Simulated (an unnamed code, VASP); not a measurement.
# TiS2 in two plane-wave programs

Wanted: the spread between two codes on one cell, functional and k mesh. The cell is taken from a series of runs on this material, whose earlier steps may have relaxed, scaled, displaced or heated it; both programs get it as it stands.

Program: the unnamed code. Level of theory: plane waves, with VASP 6.6.1 beside it; PBEsol. Results are calculated unless marked as measured.

## 1. The starting structure

The structure is trigonal, space group P-3m1 (No. 164). Conventional cell: a = 3.351 Å, b = 3.351 Å, c = 5.643 Å, α = 90.00°, β = 90.00°, γ = 120.00°. Nearest to Ti lie 6 S at 2.40 Å. S has 3 Ti at 2.40 Å nearest. Farther neighbours and most contacts between anions are not listed.

## 2. VASP: relaxation of cell and atoms, PBEsol

The relaxed volume is the usual yardstick between codes: in a stiff, nearly cubic crystal its relative difference is about their pressure difference at one cell divided by the bulk modulus.

Lines of VASP's logs that name or quote its potential files are left out.

Input file INCAR:

```
SYSTEM = TiS2
PREC = Accurate
ENCUT = 500
EDIFF = 1E-07
NELM = 120
ISMEAR = 1
SIGMA = 0.2
LREAL = .FALSE.
ALGO = Normal
GGA = PS
NBANDS = 18
LASPH = .TRUE.
LORBIT = 11
LWAVE = .FALSE.
LCHARG = .FALSE.
ISIF = 3
IBRION = 2
NSW = 80
EDIFFG = -0.005
GGA_COMPAT = .FALSE.
NELMIN = 4
KPAR = 2
```

Input file POSCAR:

```
TiS2
1.0
    3.3514520000      0.0000000000      0.0000000000
   -1.6757260000      2.9024430000      0.0000000000
    0.0000000000      0.0000000000      5.6430120000
Ti S
1 2
Direct
    0.0000000000      0.0000000000      0.0000000000
    0.3333333333      0.6666666667      0.2524224652
    0.6666666667      0.3333333333      0.7475775348
```

Input file KPOINTS:

```
Automatic mesh
0
Gamma
15 15 8
0 0 0
```

PAW data sets: Ti_sv and S (PBE family, release 64).

On the command line:

```console
mpirun -np 2 vasp_std
```

Numbers of over 12 decimals in the logs are rounded to 6 here.

Log:

```text
[banner, memory and clock lines left out]
running    2 mpi-ranks, on    1 nodes
 distrk:  each k-point on    1 cores,    2 groups
 distr:  one band on    1 cores,    1 groups

 POSCAR found type information on POSCAR TiS
 POSCAR found :  2 types and       3 ions
|                                                                             |
|               ----> ADVICE to this user running VASP <----                  |
|                                                                             |
|     You enforced a specific xc type in the INCAR file but a different       |
|     [... a line on the potential file left out ...]
|     I HOPE YOU KNOW WHAT YOU ARE DOING!                                     |
|                                                                             |

 LDA part: xc-table for (Slater+PW92), standard interpolation
 POSCAR, INCAR and KPOINTS ok, starting setup
 FFT: planning ... GRIDC
 FFT: planning ... GRID_SOFT
 FFT: planning ... GRID
 WAVECAR not read
 entering main loop
       N       E                     dE             d eps       ncg     rms          rms(c)
DAV:   1     0.204017671657E+03    0.20402E+03   -0.11483E+04  6912   0.130E+03
DAV:   2    -0.398623828198E+01   -0.20800E+03   -0.20218E+03  7302   0.347E+02
DAV:   3    -0.239166585895E+02   -0.19930E+02   -0.19476E+02  9980   0.102E+02
DAV:   4    -0.246485743790E+02   -0.73192E+00   -0.73019E+00  9088   0.184E+01
DAV:   5    -0.246735266028E+02   -0.24952E-01   -0.24946E-01 10248   0.315E+00    0.151E+01
DAV:   6    -0.221533678807E+02    0.25202E+01   -0.28163E+01  8264   0.465E+01    0.102E+01
DAV:   7    -0.214003594689E+02    0.75301E+00   -0.14723E+01  8552   0.292E+01    0.585E+00
DAV:   8    -0.211826862673E+02    0.21767E+00   -0.26523E+00  7930   0.137E+01    0.240E+00
DAV:   9    -0.211366795606E+02    0.46007E-01   -0.33839E-01  8300   0.481E+00    0.666E-01
DAV:  10    -0.211368437017E+02   -0.16414E-03   -0.17941E-02  8078   0.115E+00    0.313E-01
DAV:  11    -0.211380462760E+02   -0.12026E-02   -0.82980E-03  9806   0.689E-01    0.324E-01
DAV:  12    -0.211368248745E+02    0.12214E-02   -0.40569E-03  9238   0.475E-01    0.980E-02
DAV:  13    -0.211367966285E+02    0.28246E-04   -0.27266E-04  8408   0.126E-01    0.444E-02
DAV:  14    -0.211367844962E+02    0.12132E-04   -0.57312E-05  8450   0.450E-02    0.838E-03
DAV:  15    -0.211367843004E+02    0.19579E-06   -0.24642E-06 10052   0.102E-02    0.500E-03
DAV:  16    -0.211367842266E+02    0.73729E-07   -0.57550E-07  7644   0.464E-03
   1 F= -.21136784E+02 E0= -.21137422E+02  d E =-.211368E+02
 curvature:   0.00 expect dE= 0.000E+00 dE for cont linesearch  0.000E+00
 trial: gam= 0.00000 g(F)=  0.841E-05 g(S)=  0.324E-05 ort = 0.000E+00 (trialstep = 0.100E+01)
 search vector abs. value=  0.116E-04
 bond charge predicted
       N       E                     dE             d eps       ncg     rms          rms(c)
DAV:   1    -0.211367952704E+02   -0.10970E-04   -0.57554E-04  7132   0.225E-01    0.161E-02
DAV:   2    -0.211367931146E+02    0.21558E-05   -0.44089E-05  7506   0.442E-02    0.986E-03
DAV:   3    -0.211367923518E+02    0.76280E-06   -0.79865E-06  9374   0.245E-02    0.757E-03
DAV:   4    -0.211367915565E+02    0.79536E-06   -0.31877E-06  8678   0.131E-02    0.275E-03
DAV:   5    -0.211367915148E+02    0.41648E-07   -0.32607E-07  6334   0.530E-03
   2 F= -.21136792E+02 E0= -.21137425E+02  d E =-.728818E-05
 trial-energy change:   -0.000007  1 .order   -0.000008   -0.000012   -0.000004
 step:   1.4577(harm=  1.4577)  dis= 0.00066  next Energy=   -21.136793 (dE=-0.849E-05)
 reached required accuracy - stopping structural energy minimisation
```

From OUTCAR (step 2):

```text
ion  position               nearest neighbor table
   1  0.000  0.000  0.000-   2 2.40   3 2.40   3 2.40   2 2.40   3 2.40   2 2.40
   2  0.333  0.667  0.252-   1 2.40   1 2.40   1 2.40
   3  0.667  0.333  0.748-   1 2.40   1 2.40   1 2.40

  LATTYP: Found a hexagonal cell.
 ALAT       =     3.3514520000
 C/A-ratio  =     1.6837514009

 Subroutine GETGRP returns: Found 12 space group operations
 (whereof 12 operations were pure point group operations)

The static configuration has the point symmetry D_3d.

 Found    192 irreducible k-points:

   k-points           NKPTS =    192   k-points in BZ     NKDIM =    192   number of bands    NBANDS=     18

   dimension x,y,z NGX =    24 NGY =   24 NGZ =   42
   dimension x,y,z NGXF=    48 NGYF=   48 NGZF=   84

   ENCUT  =  500.0 eV  36.75 Ry    6.06 a.u.   6.11  6.11 10.29*2*pi/ulx,y,z

   NELECT =      24.0000    total number of electrons

 k-points in reciprocal lattice and weights: Automatic mesh
   0.00000000  0.00000000  0.00000000       0.001
   0.06666667  0.00000000  0.00000000       0.003
   0.13333333  0.00000000  0.00000000       0.003
   0.20000000  0.00000000  0.00000000       0.003
   0.26666667  0.00000000  0.00000000       0.003
   0.33333333  0.00000000  0.00000000       0.003
   0.40000000 -0.00000000  0.00000000       0.003
   0.46666667  0.00000000  0.00000000       0.003
   0.06666667  0.06666667  0.00000000       0.003
[...]
0.33333333  0.26666667  0.50000000       0.007
   0.33333333  0.33333333  0.50000000       0.001

 average (electrostatic) potential at core
       1 -75.4759       2 -85.3644       3 -85.3644

 E-fermi :   5.8184

 k-point     1 :       0.0000    0.0000    0.0000
  band No.  band energies     occupation
    ...
      6      -6.3129      2.00000
      7       0.2007      2.00000
      8       3.0865      2.00000
      9       3.0865      2.00000
     10       5.8495      0.73988
     11       6.0561     -0.07049
     12       6.0561     -0.07049
     13       6.3769     -0.00057
     14       6.3769     -0.00057
     15       6.6947     -0.00000
    ...

 k-point     2 :       0.0667    0.0000    0.0000
  band No.  band energies     occupation
    ...
      8       2.9699      2.00000
      9       3.1067      2.00000
     10       5.4892      2.04192
     11       5.7040      1.81387
     12       5.8572      0.67816
     13       6.5122     -0.00001
     14       6.7054     -0.00000
     15       6.8435     -0.00000
     16       9.3189     -0.00000
     17       9.4331     -0.00000
    ...

 k-point     3 :       0.1333    0.0000    0.0000
  band No.  band energies     occupation
    ...
      8       2.6854      2.00000
      9       3.1598      2.00000
     10       4.5649      2.00000
     11       5.2573      2.00053
     12       5.7657      1.42940
     13       6.4588     -0.00006
     14       7.0710     -0.00000
     15       7.1091     -0.00000
     16       9.1713     -0.00000
     17       9.4023     -0.00000
    ...

  Total       -0.0098682     -0.0098682     -0.0088715      0.0000000      0.0000000      0.0000000
  in kB       -0.2880530     -0.2880531     -0.2589594      0.0000000      0.0000000      0.0000000
  external PRESSURE =      -0.2783551 kB  Pullay stress =       0.0000000 kB

  energy-cutoff  :      500.00
  volume of cell :       54.89
      direct lattice vectors                 reciprocal lattice vectors
     3.351062161  0.000000000 -0.000000000     0.298412847  0.172288712  0.000000000
    -1.675531080  2.902105389  0.000000000    -0.000000000  0.344577424  0.000000000
     0.000000000 -0.000000000  5.643905501     0.000000000  0.000000000  0.177182272

 POSITION                                       TOTAL-FORCE (eV/Angst)
 -----------------------------------------------------------------------------------
      0.00000      0.00000     -0.00000        -0.000000      0.000000      0.000000
     -0.00000      1.93474      1.42510         0.000000     -0.000000      0.003072
      1.67553      0.96737      4.21881         0.000000      0.000000     -0.003072
 -----------------------------------------------------------------------------------
    total drift:                                0.000000      0.000000      0.000000

  FREE ENERGIE OF THE ION-ELECTRON SYSTEM (eV)
  ---------------------------------------------------
  free  energy   TOTEN  =       -21.1367915148 eV

  energy  without entropy=      -21.1386931864  energy(sigma->0) =      -21.13742541

 reached required accuracy - stopping structural energy minimisation

 total charge
# of ion       s       p       d       tot
------------------------------------------
    1        2.195   6.207   1.849  10.251
    2        1.351   2.355   0.000   3.707
    3        1.351   2.355   0.000   3.707
--------------------------------------------------
tot          4.897  10.918   1.849  17.664

[... 3 further parts left out ...]
```

## 3. The unnamed code: relaxation of cell and atoms, PBEsol

The unnamed code runs on its default PAW (the set named soft_2) files.

The same cell, functional, mesh and smearing now go to the unnamed code, which takes its cutoff from its data sets.

Input file input.yaml:

```yaml
crystal:
  lattice:
    - [3.3514523421, 0.0, 0.0]
    - [-1.675726171, 2.9024428678, 0.0]
    - [0.0, 0.0, 5.6430120739]
  atoms:
    - { symbol: Ti, position: [0.0, 0.0, 0.0] }
    - { symbol: S, position: [0.3333333333, 0.6666666667, 0.252422411] }
    - { symbol: S, position: [0.6666666667, 0.3333333333, 0.747577589] }
kpoints:
  mp_grid: { grid: [15, 15, 8] }
hamiltonian:
  xc: pbesol
scf:
  occupations: { method: methfessel_paxton, width: 0.2 }
output:
  forces: true
  stress: true
  eigenvalues: true
relax:
  adjacent_minimum: "off"
  f_tol: 0.001
  max_steps: 60
  cell: { stress_tol: 0.01 }
```

On the command line:

```console
dft run input.yaml --threads 4 --pin off --max-ram 16384MiB --backend cpu --events-out ev --progress --plain --runs-dir out
```

Log:

```text
Engine: dft, aarch64-unknown-linux-gnu
Pseudopotentials: kind: paw
Pseudopotential: Ti, paw, valence charge 12, recommended cutoff 420 eV (normal), Ti.paw
Pseudopotential: S, paw, valence charge 6, recommended cutoff 420 eV (normal), S.paw
Functional definition: PBEsol
  exchange = pbesol_x
  correlation = pbesol_c
Crystal: 3 atoms, lattice volume = 54.892 Å³
Basis set: ecut = 420 eV, 1099 PW (Γ), exchange–correlation on 48×48×80 points (8 copies of the dense FFT grid, shifted against one another)
Bands: 16, of which v1, the nominal top of the filled ones, is band 12 counted from 1 (11 counted from 0)
Symmetry: 12 space group operations
Space group: P-3m1 (ITA 164), of the structure as read, at distance tolerance 3.8e-5 Å
k-points: 192 of 1800
Non-local potential: Ti, projectors of the file, l = 0: 3, l = 1: 2, l = 2: 3, l = 3: 1
Non-local potential: S, projectors of the file, l = 0: 2, l = 1: 2, l = 2: 2
PAW form: soft (Blöchl's): semilocal exchange-correlation on the pseudo side does not see the compensation charge
PAW frozen core: Ti, regenerated for the run's functional, and the local potential with it (the file was generated under x = pbe(κ = 0.804, μ = 0.219515), c = pbe(β = 0.066725))
PAW frozen core: S, regenerated for the run's functional, and the local potential with it (the file was generated under x = pbe(κ = 0.804, μ = 0.219515), c = pbe(β = 0.066725))
PAW one-centre angular grid: Ti, 590 points (default); XC on 64 Gauss nodes
PAW one-centre angular grid: S, 110 points (default); XC on 64 Gauss nodes
Initial density: superposition of atomic densities (neutral atoms: chi_scale 0, normalization atom), corrected by the library's trained network
Initial wavefunctions: pseudopotential atomic-orbital guess
Functional: x = pbesol(κ = 0.804, μ = 0.123457), c = pbesol(β = 0.046)
SCF iter   1: F=—  HF=-4247.750237 eV  |F-HF|=—  |Δ(HF+E_count)|=         —  Δρ=4.72e-3  dr2=1.28e-2  ethr=1.77e-3  ⟨swp⟩=5.0  Hψ=15568  notcnv=0
preconditioner: auto → Kerker (q_TF=auto, 2.377 Å⁻¹)  [metal: Δε(μ)=0.050 eV  Ē_g=7.188 eV  σ=0.200 eV  W_gap=0.21  n_scr=10 (ndim 8)  ℏωp=20.0 eV  f_vac=0.007  D(μ)=0.48/eV (n_scr^D=2)]
SCF iter   2: F=—  HF=-4247.747237 eV  |F-HF|=—  |Δ(HF+E_count)|=   3.00e-3  S|Δr|=    0.00e0  Δρ=2.59e-3  dr2=4.50e-3  ethr=5.35e-5  ⟨swp⟩=1.1  Hψ=4652  notcnv=0
SCF iter   3: F=—  HF=-4247.746347 eV  |F-HF|=—  |Δ(HF+E_count)|=   8.90e-4  S|Δr|=    0.00e0  Δρ=4.90e-4  dr2=1.89e-4  ethr=1.88e-5  ⟨swp⟩=2.0  Hψ=4478  notcnv=0
SCF iter   4: F=—  HF=-4247.746370 eV  |F-HF|=—  |Δ(HF+E_count)|=   2.32e-5  S|Δr|=    0.00e0  Δρ=1.60e-4  dr2=2.90e-5  ethr=7.89e-7  ⟨swp⟩=2.3  Hψ=4614  notcnv=0
SCF iter   5: F=—  HF=-4247.746357 eV  |F-HF|=—  |Δ(HF+E_count)|=   1.26e-5  S|Δr|=    0.00e0  Δρ=4.50e-5  dr2=3.83e-6  ethr=1.21e-7  ⟨swp⟩=2.0  Hψ=4227  notcnv=0
SCF iter   6: F=—  HF=-4247.746358 eV  |F-HF|=—  |Δ(HF+E_count)|=   3.39e-7  S|Δr|=    0.00e0  Δρ=1.33e-5  dr2=2.42e-7  ethr=1.60e-8  ⟨swp⟩=2.3  Hψ=4085  notcnv=0
SCF iter   7: F=-4247.746358 eV  HF=-4247.746358 eV  |F-HF|=1.86e-10  |Δ(HF+E_count)|=   1.48e-8  S|Δr|=    0.00e0  Δρ=3.38e-6  dr2=9.03e-9  ethr=4.17e-10  ⟨swp⟩=4.0  Hψ=10058  notcnv=0
SCF 1 converged in 7 iterations: F = -4247.746358 eV  dr2 = 9.03e-9
  greatest PAW one-centre occupation: 0.999 electrons in one spin orbital (limit 2), on the Ti atom at site 0 (counted from 0), in its partial waves of l = 0
relax step   1: F+E_penalty+E_count = -4247.74635772 eV  Δ(F+E_penalty+E_count) = +0.000e0 eV  max|allowed force component| = 2.042e-3 eV/Å  Δτ_max = 0.0000 Å  P = -0.018 GPa  Ω = 54.892 Å³  (7 SCF iters, dr2 threshold 1.00e-7 eV, accepted)
[...]
relax step   2: F+E_penalty+E_count = -4247.74636447 eV  Δ(F+E_penalty+E_count) = -6.757e-6 eV  max|allowed force component| = 2.729e-4 eV/Å  Δτ_max = 0.0006 Å  P = -0.006 GPa  Ω = 54.864 Å³  energy of the carried Pulay correction = +1.670e-6 eV  (5 SCF iters, dr2 threshold 5.29e-9 eV, accepted)
[...]
relax step   3: F+E_penalty+E_count = -4247.74636701 eV  Δ(F+E_penalty+E_count) = -2.539e-6 eV  max|allowed force component| = 5.130e-4 eV/Å  Δτ_max = 0.0007 Å  P = +0.001 GPa  Ω = 54.835 Å³  energy of the carried Pulay correction = +3.448e-6 eV  (8 SCF iters, accepted)
[...]
relax step   4: F+E_penalty+E_count = -4247.74636381 eV  Δ(F+E_penalty+E_count) = +3.204e-6 eV  max|allowed force component| = 5.123e-4 eV/Å  Δτ_max = 0.0000 Å  P = +0.001 GPa  Ω = 54.835 Å³  stress off target by 2.21e-3 GPa  SCF on the basis re-selected at this cell (its energy is not comparable with the rows above)  (4 SCF iters)
basis re-selected at this cell: Δ(F+E_penalty+E_count) = +3.204e-6 eV, ΔP = -0.000 GPa vs the last step (what re-selecting the basis moved, of the pressure what is left beyond the Pulay correction that the steps carried, after the strain that the cell walked since its last selection, with what the two solves' SCF thresholds leave and, on support functions, any second-order correction that the steps lacked; it is no m [...]
SCF converged after 4 iterations
Stability not checked: this state was not tested for a lower state beside it, because cold or Methfessel-Paxton smearing, or corrected tetrahedra, fill the levels in a way that the test cannot read (fill_not_monotonic; see scf.lower_state_search)
Free energy (F): -4247.746364 eV
Harris-Foulkes:  -4247.746364 eV  (|F-HF|=9.09e-13)
Internal energy: -4247.748282 eV  (E = F + TS)
E sigma→0 (E₀):  -4247.746843 eV
Entropy (-TS):   0.001919 eV (0.640 meV/atom)
Fermi energy:    8.311933 eV
--- Per-component energies (eV) ---
  E_band       = -201.130017
  E_kinetic    = 486.177088
  E_local      = -1532.108914  (includes V_loc(G=0)·N_el)
  E_nonlocal   = 64.488898
  E_hartree    = 628.308662
  E_xc         = -290.118334
  E_vxc        = -297.794545  (∫ρ·V_xc dr)
  E_paw        = -2189.637715  (= ΣΔE_a)
  E_vpaw       = -178.509967  (= ΣTr[D̂ρ^β])
  E_aug_tail   = 0.000126  (compensation charges beyond the density's cutoff)
  E_ewald      = -1415.121378
  E_core_change = 0.263283  (= ΣΔE_core)
  E_smearing   = 0.001919  (= −TS)
  E_closure    = 0.000000  (closes the sum)
  Σ components = -4247.746364   (vs F -4247.746364, Δ=0.00e0)
--- Forces (eV/Å), atoms counted from 1 ---
  atom   1  Ti    -0.00000000    -0.00000000     0.00000000
  atom   2  S      0.00000000     0.00000000    -0.00051228
  atom   3  S     -0.00000000    -0.00000000     0.00051228
  max |Σ_I F_I| component: 3.70e-17 eV/Å
--- Stress (GPa, compression-positive) ---
        0.002210       0.000000      -0.000000
       -0.000000       0.002210      -0.000000
       -0.000000      -0.000000      -0.002166
  P = ⅓ Tr σ = 0.0008 GPa (0.008 kbar)
--- Band table (eV; the first three rows and the last of 192) ---
  k-point 0: bands = [... 8 lower, 5.5659, 8.3502, 8.5403, 8.5403, 8.8675, 8.8675, 9.1921, 11.9492]
  k-point 1: bands = [... 8 lower, 5.5728, 7.8921, 8.5092, 8.5092, 8.8649, 8.8649, 9.4431, 12.0002]
  k-point 2: bands = [... 8 lower, 5.5899, 7.0600, 8.4369, 8.4369, 8.8576, 8.8576, 9.7228, 12.1239]
  k-point 191: bands = [... 8 lower, 4.3905, 5.1263, 6.0761, 6.0761, 9.6358, 9.8649, 9.8649, 12.2157]
--- Relaxed structure (3 steps of the walk, 3 accepted, 1 SCFs on fresh bases) ---
  F+E_penalty+E_count = -4247.74636381 eV   max|allowed force component| = 5.123e-4 eV/Å   (the final SCF, on the basis selected at the relaxed cell)
  cell:  # Å, volume = 54.8353 Å³
    - [3.351594, -2.8868735378930443e-11, 0]
    - [-1.675797, 2.902566, 1.1522710502682977e-19]
    - [0, 2.2402781881441557e-19, 5.636720]
  atoms:
    - { symbol: Ti, position: [0, 0, 0] }
    - { symbol: S, position: [0.333333, 0.666667, 0.252653] }
    - { symbol: S, position: [0.666667, 0.333333, 0.747347] }
```

Wall time 7.7 s (4 threads of Arm Neoverse V2, shared host); peak memory 0.41 GiB.

The column dr2 measures how far the density is from self-consistency, as an energy; F and HF (Harris–Foulkes) agree once it is small.

## 4. Comparison

Known differences besides the potentials themselves: the cutoff is 420 eV in the unnamed code and 500 eV in VASP; the unnamed code makes its cores anew for this functional, VASP keeps those of its PBE data sets; the unnamed code adds a Pulay correction to the stress that steers its cell, VASP none. Total energies have different zeros and are not compared.

Compared:

```csv
quantity,unnamed code,VASP,difference
volume (Å³),54.84,54.89,-0.10 %
"edge a after relaxation, in the typed setting (Å)",3.352,3.351,+0.01 %
"edge c after relaxation, in the typed setting (Å)",5.637,5.644,-0.13 %
```

## 5. Summary of results

```json
{"difference in edge c after relaxation, in the typed setting (relaxation of cell and atoms, PBEsol)": "-0.13 %"}
```

The difference in edge c after relaxation, in the typed setting is -0.13 % (relaxation of cell and atoms, PBEsol), within the 1.2 % picked in this series as the mark of a large difference, as far as the stopping tolerances let one tell. 2 further pairs of this series are not shown here. How closely two codes agree says nothing of how well the functional describes the real material.

[Lines on the potential files, build, host, timing and source positions are cut from VASP's logs without a mark.]

[Logs are printed without paths, hosts, clocks, repeated set-up lines and the standing remarks that a program may print on its own settings, such as how far it seeks lower states.]

[Hosts, paths, dates, database ids (printed as entryN), source tags and the programs' standing remarks are cut or masked in the printed files.]

[VASP runs that did not converge can be left out without a line of their own.]
